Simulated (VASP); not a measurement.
# SrAl2 (Fd-3m) in VASP: notebook

Runs on SrAl2. Level: r2SCAN. Tasks: single point, relaxation of cell and atoms.

All numbers are computed with VASP 6.6.1; they aren't measurements. Logs are shortened: lines on timing, memory, paths and dates and some standing lists are left out, and cuts for length are marked.

## (1) The cell of the first run

Symmetry: Fd-3m, No. 227, cubic system. Conventional cell: a = 8.257 Å, b = 8.257 Å, c = 8.257 Å, α = 90.00°, β = 90.00°, γ = 90.00°. Sr (site symmetry -43m) has 12 Al at 3.42 Å and 4 Sr at 3.58 Å within 4.5 Å. Al (site symmetry -3m) has 6 Al at 2.92 Å and 6 Sr at 3.42 Å within 3.8 Å.

## (2) Single point, r2SCAN

Input file POSCAR:

```
SrAl2
1.0
    0.0000000000      4.1287470000      4.1287470000
    4.1287470000      0.0000000000      4.1287470000
    4.1287470000      4.1287470000      0.0000000000
Sr Al
2 4
Direct
    0.0000000000      0.0000000000      0.0000000000
    0.2500000000      0.2500000000      0.2500000000
    0.6250000000      0.6250000000      0.6250000000
    0.1250000000      0.6250000000      0.6250000000
    0.6250000000      0.1250000000      0.6250000000
    0.6250000000      0.6250000000      0.1250000000
```

Input file INCAR.step1:

```
SYSTEM = SrAl2
PREC = Accurate
ENCUT = 520
ISMEAR = -1
SIGMA = 0.1
LREAL = .False.
LASPH = .True.
NELM = 60
NBANDS = 25
GGA = PE
ALGO = Normal
EDIFF = 1E-4
LWAVE = .True.
LCHARG = .False.
```

Input file INCAR.step2:

```
SYSTEM = SrAl2
PREC = Accurate
ENCUT = 520
EDIFF = 1E-6
ISMEAR = -1
SIGMA = 0.1
LREAL = .False.
LASPH = .True.
NELM = 60
ALGO = Normal
ISIF = 2
LWAVE = .False.
LCHARG = .False.
METAGGA = R2SCAN
LMIXTAU = .True.
NBANDS = 25
ISTART = 1
```

Input file KPOINTS:

```
regular mesh
0
Gamma
  4 4 4
  0 0 0
```

Potentials or basis: VASP PAW PBE potentials, release 64 (Sr_sv, Al).

Launch:

```sh
$ cat potpaw_PBE.64/Sr_sv/POTCAR potpaw_PBE.64/Al/POTCAR > POTCAR
$ cp INCAR.step1 INCAR
$ mpirun -np 1 vasp_std > vasp.out
$ cp INCAR.step2 INCAR
$ mpirun -np 1 vasp_std > vasp.out
```

OUTCAR:

```text
SYSTEM = SrAl2
   PREC = Accurate
   ENCUT = 520
   EDIFF = 1E-6
   ISMEAR = -1
   LREAL = .False.
   LASPH = .True.
   NELM = 60
   ISIF = 2
   METAGGA = R2SCAN
   ISTART = 1

 ion  position               nearest neighbor table
   1  0.000  0.000  0.000-   4 3.42   5 3.42   6 3.42   3 3.42   4 3.42   6 3.42   3 3.42   4 3.42
                             5 3.42   3 3.42   5 3.42   6 3.42   2 3.58   2 3.58   2 3.58   2 3.58
   2  0.250  0.250  0.250-   4 3.42   5 3.42   6 3.42   3 3.42   4 3.42   5 3.42   3 3.42   4 3.42
                             6 3.42   3 3.42   5 3.42   6 3.42   1 3.58   1 3.58   1 3.58   1 3.58
   3  0.625  0.625  0.625-   4 2.92   5 2.92   6 2.92   6 2.92   5 2.92   4 2.92   1 3.42   2 3.42
                             1 3.42   2 3.42   1 3.42   2 3.42
   4  0.125  0.625  0.625-   3 2.92   6 2.92   5 2.92   3 2.92   5 2.92   6 2.92   1 3.42   2 3.42
                             2 3.42   1 3.42   2 3.42   1 3.42
   5  0.625  0.125  0.625-   3 2.92   6 2.92   3 2.92   4 2.92   6 2.92   4 2.92   1 3.42   2 3.42
                             1 3.42   2 3.42   1 3.42   2 3.42
   6  0.625  0.625  0.125-   3 2.92   3 2.92   4 2.92   5 2.92   5 2.92   4 2.92   1 3.42   2 3.42
                             1 3.42   2 3.42   1 3.42   2 3.42

  LATTYP: Found a face centered cubic cell.
 ALAT       =     8.2574940000

  Lattice vectors:

 A1 = (   0.0000000000,   4.1287470000,   4.1287470000)
 A2 = (   4.1287470000,   0.0000000000,   4.1287470000)
 A3 = (   4.1287470000,   4.1287470000,   0.0000000000)

Analysis of symmetry for initial positions (statically):
=====================================================================
 Subroutine PRICEL returns:
 Original cell was already a primitive cell.

 Routine SETGRP: Setting up the symmetry group for a
 face centered cubic supercell.

 Subroutine GETGRP returns: Found 48 space group operations
 (whereof 24 operations were pure point group operations)
 out of a pool of 48 trial point group operations.

The static configuration has the point symmetry T_d .
 The point group associated with its full space group is O_h .

Analysis of symmetry for dynamics (positions and initial velocities):
=====================================================================
 Subroutine PRICEL returns:
 Original cell was already a primitive cell.

 Routine SETGRP: Setting up the symmetry group for a
 face centered cubic supercell.

 Subroutine GETGRP returns: Found 48 space group operations
 (whereof 24 operations were pure point group operations)
 out of a pool of 48 trial point group operations.

The dynamic configuration has the point symmetry T_d .
 The point group associated with its full space group is O_h .

 Subroutine INISYM returns: Found 48 space group operations
 (whereof 24 operations are pure point group operations),
 and found     1 'primitive' translations

----------------------------------------------------------------------------------------

                                     Primitive cell

  volume of cell :     140.7618

  direct lattice vectors                    reciprocal lattice vectors
     0.000000000  4.128747000  4.128747000    -0.121102116  0.121102116  0.121102116
     4.128747000  0.000000000  4.128747000     0.121102116 -0.121102116  0.121102116
     4.128747000  4.128747000  0.000000000     0.121102116  0.121102116 -0.121102116

  length of vectors
     5.838930003  5.838930003  5.838930003     0.209755019  0.209755019  0.209755019

  position of ions in fractional coordinates (direct lattice)
     0.000000000  0.000000000  0.000000000
     0.250000000  0.250000000  0.250000000
     0.625000000  0.625000000  0.625000000
     0.125000000  0.625000000  0.625000000
     0.625000000  0.125000000  0.625000000
     0.625000000  0.625000000  0.125000000

  ion indices of the primitive-cell ions
   primitive index   ion index
                 1           1
                 2           2
                 3           3
                 4           4
                 5           5
                 6           6

----------------------------------------------------------------------------------------

 KPOINTS: regular mesh

Automatic generation of k-mesh.
 Grid dimensions read from file:
 generate k-points for:    4    4    4

 Generating k-lattice:

  Cartesian coordinates                     Fractional coordinates (reciprocal lattice)
    -0.030275529  0.030275529  0.030275529     0.250000000  0.000000000  0.000000000
     0.030275529 -0.030275529  0.030275529     0.000000000  0.250000000  0.000000000
     0.030275529  0.030275529 -0.030275529     0.000000000  0.000000000  0.250000000

  Length of vectors
     0.052438755  0.052438755  0.052438755

  Shift w.r.t. Gamma in fractional coordinates (k-lattice)
     0.000000000  0.000000000  0.000000000

 Subroutine IBZKPT returns following result:
 ===========================================

 Found      8 irreducible k-points:

 Following reciprocal coordinates:
            Coordinates               Weight
  0.000000  0.000000  0.000000      1.000000
  0.250000  0.000000  0.000000      8.000000
  0.500000  0.000000  0.000000      4.000000
  0.250000  0.250000  0.000000      6.000000
  0.500000  0.250000  0.000000     24.000000
 -0.250000  0.250000  0.000000     12.000000
  0.500000  0.500000  0.000000      3.000000
 -0.250000  0.500000  0.250000      6.000000
   k-points           NKPTS =      8   k-points in BZ     NKDIM =      8   number of bands    NBANDS=     25
   number of dos      NEDOS =    301   number of ions     NIONS =      6
   total plane-waves  NPLWV = 110592
   dimension x,y,z NGX =    48 NGY =   48 NGZ =   48
   dimension x,y,z NGXF=    96 NGYF=   96 NGZF=   96
   ions per type =               2   4
   NGX,Y,Z   is equivalent  to a cutoff of  13.67, 13.67, 13.67 a.u.
   NGXF,Y,Z  is equivalent  to a cutoff of  27.33, 27.33, 27.33 a.u.
 SYSTEM =  SrAl2
   PREC   = accura    normal or accurate (medium, high low for compatibility)
   ISTART =      1    job   : 0-new  1-cont  2-samecut
   ICHARG =      0    charge: 1-file 2-atom 10-const
   ISPIN  =      1    spin polarized calculation?
   LNONCOLLINEAR =      F non collinear calculations
   LSORBIT =      F    spin-orbit coupling
   LASPH  =      T    aspherical Exc in radial PAW
   ENCUT  =  520.0 eV  38.22 Ry    6.18 a.u.  10.86 10.86 10.86*2*pi/ulx,y,z
   NELM   =     60;   NELMIN=  2; NELMDL=  0     # of ELM steps
   EDIFF  = 0.1E-05   stopping-criterion for ELM
   LREAL  =      F    real-space projection
   EDIFFG = 0.1E-04   stopping-criterion for IOM
   NSW    =      0    number of steps for IOM
   IBRION =     -1    ionic relax: 0-MD 1-quasi-New 2-CG
   NFREE  =      0    steps in history (QN), initial steepest desc. (CG)
   ISIF   =      2    stress and relaxation
   ISYM   =      2    0-nonsym 1-usesym 2-fastsym
   POTIM  = 0.5000    time-step for ionic-motion
   TEBEG  =    0.0;   TEEND  =   0.0 temperature during run
   PSTRESS=    0.0 pullay stress
   NELECT =      32.0000    total number of electrons
   NUPDOWN=      -1.0000    fix difference up-down
   EMIN   =  10.00;   EMAX   =-10.00  energy-range for DOS
   EFERMI =   0.00;   METHOD = LEGACY
   ISMEAR =    -1;   SIGMA  =   0.10  broadening in eV -4-tet -1-fermi 0-gaus
   EFERMI_NEDOS =   21; number of points for ismear=-14 and -15
   IALGO  =     38    algorithm
   IMIX   =      4    mixing-type and parameters
     AMIX     =   0.40;   BMIX     =  1.00
     AMIX_MAG =   1.60;   BMIX_MAG =  1.00
  volume/ion in A,a.u.               =      23.46       158.32
  Fermi-wavevector in a.u.,A,eV,Ry     =   0.999148  1.888116 13.582656  0.998297
  Thomas-Fermi vector in A             =   2.131419
   LORBIT       =      0    0 simple, 1 ext, 2 COOP (PROOUT), +10 PAW based schemes
   METAGGA = R2SCAN    functional components
   LHFCALC =     F    Hartree Fock is set to
   AEXX    =    0.0000 exact exchange contribution
   IVDW    =     0    specifies the selected vdW correction
   LEPSILON=     F    determine dielectric tensor
   LRPA    =     F    only Hartree local field effects (RPA)
 non-spin polarized calculation
  energy-cutoff  :      520.00
  volume of cell :      140.76
 maximum number of plane-waves:      3828
 NGX is ok and might be reduce to    48
   NGX = 21   NGY = 21   NGZ = 21

 number of electron      32.0000000 magnetization

 Free energy of the ion-electron system (eV)
  ---------------------------------------------------
  ext. energy  EPLUGINS =         0.00000000
  ---------------------------------------------------
  free energy    TOTEN  =       -58.94299211 eV

  energy without entropy =      -58.83332763  energy(sigma->0) =      -58.88815987

 E-fermi :   4.7029     XC(G=0):  -9.9786

 val. band max:        4.5538372668   @ k =  -0.2500   0.2500   0.0000
 cond. band min:       4.7615688998   @ k =   0.2500   0.0000   0.0000
 fundamental gap:      0.2077316329
 Fermi energy:         4.7028716475

 k-point     1 :       0.0000    0.0000    0.0000
  band No.  band energies     occupation
      1     -31.7527      2.00000
      2     -31.6593      2.00000
      3     -13.3349      2.00000
      4     -13.3349      2.00000
      5     -13.3349      2.00000
      6     -13.0697      2.00000
[... 17 lines left out ...]
     24      10.3546      0.00000
     25      10.3556      0.00000

 k-point     2 :       0.2500    0.0000    0.0000
  band No.  band energies     occupation
      1     -31.7429      2.00000
      2     -31.6691      2.00000
      3     -13.3576      2.00000
      4     -13.3576      2.00000
      5     -13.3518      2.00000
      6     -13.0675      2.00000
[... 17 lines left out ...]
     24       8.6940      0.00000
     25      10.5604      0.00000
[... 138 lines left out ...]
     24       9.4052      0.00000
     25      10.2528      0.00000

 k-point     8 :      -0.2500    0.5000    0.2500
  band No.  band energies     occupation
      1     -31.7059      2.00000
      2     -31.7059      2.00000
      3     -13.4275      2.00000
      4     -13.4275      2.00000
      5     -13.2105      2.00000
      6     -13.2105      2.00000
[... 17 lines left out ...]
     24       8.5731      0.00000
     25       9.8910      0.00000

------------------------ aborting loop because EDIFF is reached ----------------------------------------

  FORCE on cell =-STRESS in cart. coord.  units (eV):
  Direction    XX          YY          ZZ          XY          YZ          ZX
  --------------------------------------------------------------------------------------
  -------------------------------------------------------------------------------------
  Total       -0.0342326     -0.0342326     -0.0342326      0.0000000      0.0000000      0.0000000
  in kB       -0.3896422     -0.3896422     -0.3896422      0.0000000      0.0000000      0.0000000
  external PRESSURE =      -0.3896422 kB  Pullay stress =       0.0000000 kB

 VOLUME and BASIS-vectors are now :
 -----------------------------------------------------------------------------
  energy-cutoff  :      520.00
  volume of cell :      140.76
      direct lattice vectors                 reciprocal lattice vectors
     0.000000000  4.128747000  4.128747000    -0.121102116  0.121102116  0.121102116
     4.128747000  0.000000000  4.128747000     0.121102116 -0.121102116  0.121102116
     4.128747000  4.128747000  0.000000000     0.121102116  0.121102116 -0.121102116

 POSITION                                       TOTAL-FORCE (eV/Angst)
 -----------------------------------------------------------------------------------
      0.00000      0.00000      0.00000        -0.000000     -0.000000     -0.000000
      2.06437      2.06437      2.06437         0.000000      0.000000      0.000000
      5.16093      5.16093      5.16093        -0.000000     -0.000000      0.000000
      5.16093      3.09656      3.09656        -0.000000     -0.000000      0.000000
      3.09656      5.16093      3.09656        -0.000000     -0.000000      0.000000
      3.09656      3.09656      5.16093        -0.000000     -0.000000      0.000000
 -----------------------------------------------------------------------------------
    total drift:                               -0.000000     -0.000000     -0.000000

  FREE ENERGIE OF THE ION-ELECTRON SYSTEM (eV)
  ---------------------------------------------------
  free  energy   TOTEN  =       -58.9429921127 eV

  energy  without entropy=      -58.8333276282  energy(sigma->0) =      -58.88815987
```

It took 2.5 min on 1 thread of Intel Xeon Platinum 8259CL at 2.50GHz (Skylake/Cascade Lake), shared host; peak memory 0.35 GiB.

Results:

- Free energy: -58.9430 eV
- Pressure: 0.0 GPa
- Band gap on the k mesh: zero (band 16 reaches 5.71 eV, above the bottom of band 17 at 3.51 eV)

Caveat: the PAW data sets were made with another functional, which shifts forces and pressure a little.

## (3) Relaxation of cell and atoms, r2SCAN

POSCAR is that of step 2.

Input file INCAR.step1:

```
SYSTEM = SrAl2
  PREC = Accurate
  ENCUT = 600
  ISMEAR = -1
  SIGMA = 0.1
  LREAL = .False.
  LASPH = .True.
  NELM = 100
  GGA = PE
  ALGO = Normal
  EDIFF = 1E-4
  LWAVE = .True.
  LCHARG = .False.
```

Input file INCAR.step2:

```
SYSTEM = SrAl2
  PREC = Accurate
  ENCUT = 600
  EDIFF = 1E-7
  ISMEAR = -1
  SIGMA = 0.1
  LREAL = .False.
  LASPH = .True.
  NELM = 100
  ALGO = Normal
  ISIF = 3
  LWAVE = .False.
  LCHARG = .False.
  METAGGA = R2SCAN
  LMIXTAU = .True.
  IBRION = 2
  NSW = 50
  EDIFFG = -0.02
  ISTART = 1
```

Input file KPOINTS:

```
Automatic mesh
0
Gamma
  4 4 4
  0 0 0
```

Potentials or basis: VASP PAW PBE potentials, release 64 (Sr_sv, Al).

Launch:

```sh
$ cat potpaw_PBE.64/Sr_sv/POTCAR potpaw_PBE.64/Al/POTCAR > POTCAR
$ cp INCAR.step1 INCAR
$ mpirun -np 1 vasp_std > vasp.out
$ cp INCAR.step2 INCAR
$ mpirun -np 1 vasp_std > vasp.out
```

Wall time 3.3 min (1 thread of Intel Xeon Platinum 8259CL at 2.50GHz (Skylake/Cascade Lake), shared host); peak memory 0.36 GiB.

Results (log left out):

```yaml
Free_energy: -58.9433 eV
Pressure_after_relaxing: 0.0 GPa
Band_gap_on_the_k_mesh: zero (band 16 reaches 5.71 eV, above the bottom of band 17 at 3.51 eV)
```

Final structure:
```
Sr Al
1.0
     0.00000    4.12875    4.12875
     4.12875    0.00000    4.12875
     4.12875    4.12875    0.00000
Sr Al
2 4
Direct
  0.00000 0.00000 0.00000
  0.25000 0.25000 0.25000
  0.62500 0.62500 0.62500
  0.12500 0.62500 0.62500
  0.62500 0.12500 0.62500
  0.62500 0.62500 0.12500
```

Levels at points of the mesh, in eV from the Fermi level:
```tsv
k point	band 13	band 14	band 15	band 16	band 17	band 18	band 19	band 20
(0.00, 0.00, 0.00)	-2.36	-1.77	-1.77	-1.77	-1.19	-1.19	1.79	3.85
(0.50, 0.00, 0.00)	-2.77	-1.12	-1.12	1.01	1.01	1.29	2.48	2.53
(0.50, 0.50, 0.00)	-2.44	-2.44	0.93	0.93	1.66	1.66	1.73	1.73
```

Caveat: the relaxation stopped at its first step, so nothing moved; the PAW data sets were made with another functional, which shifts forces and pressure a little.
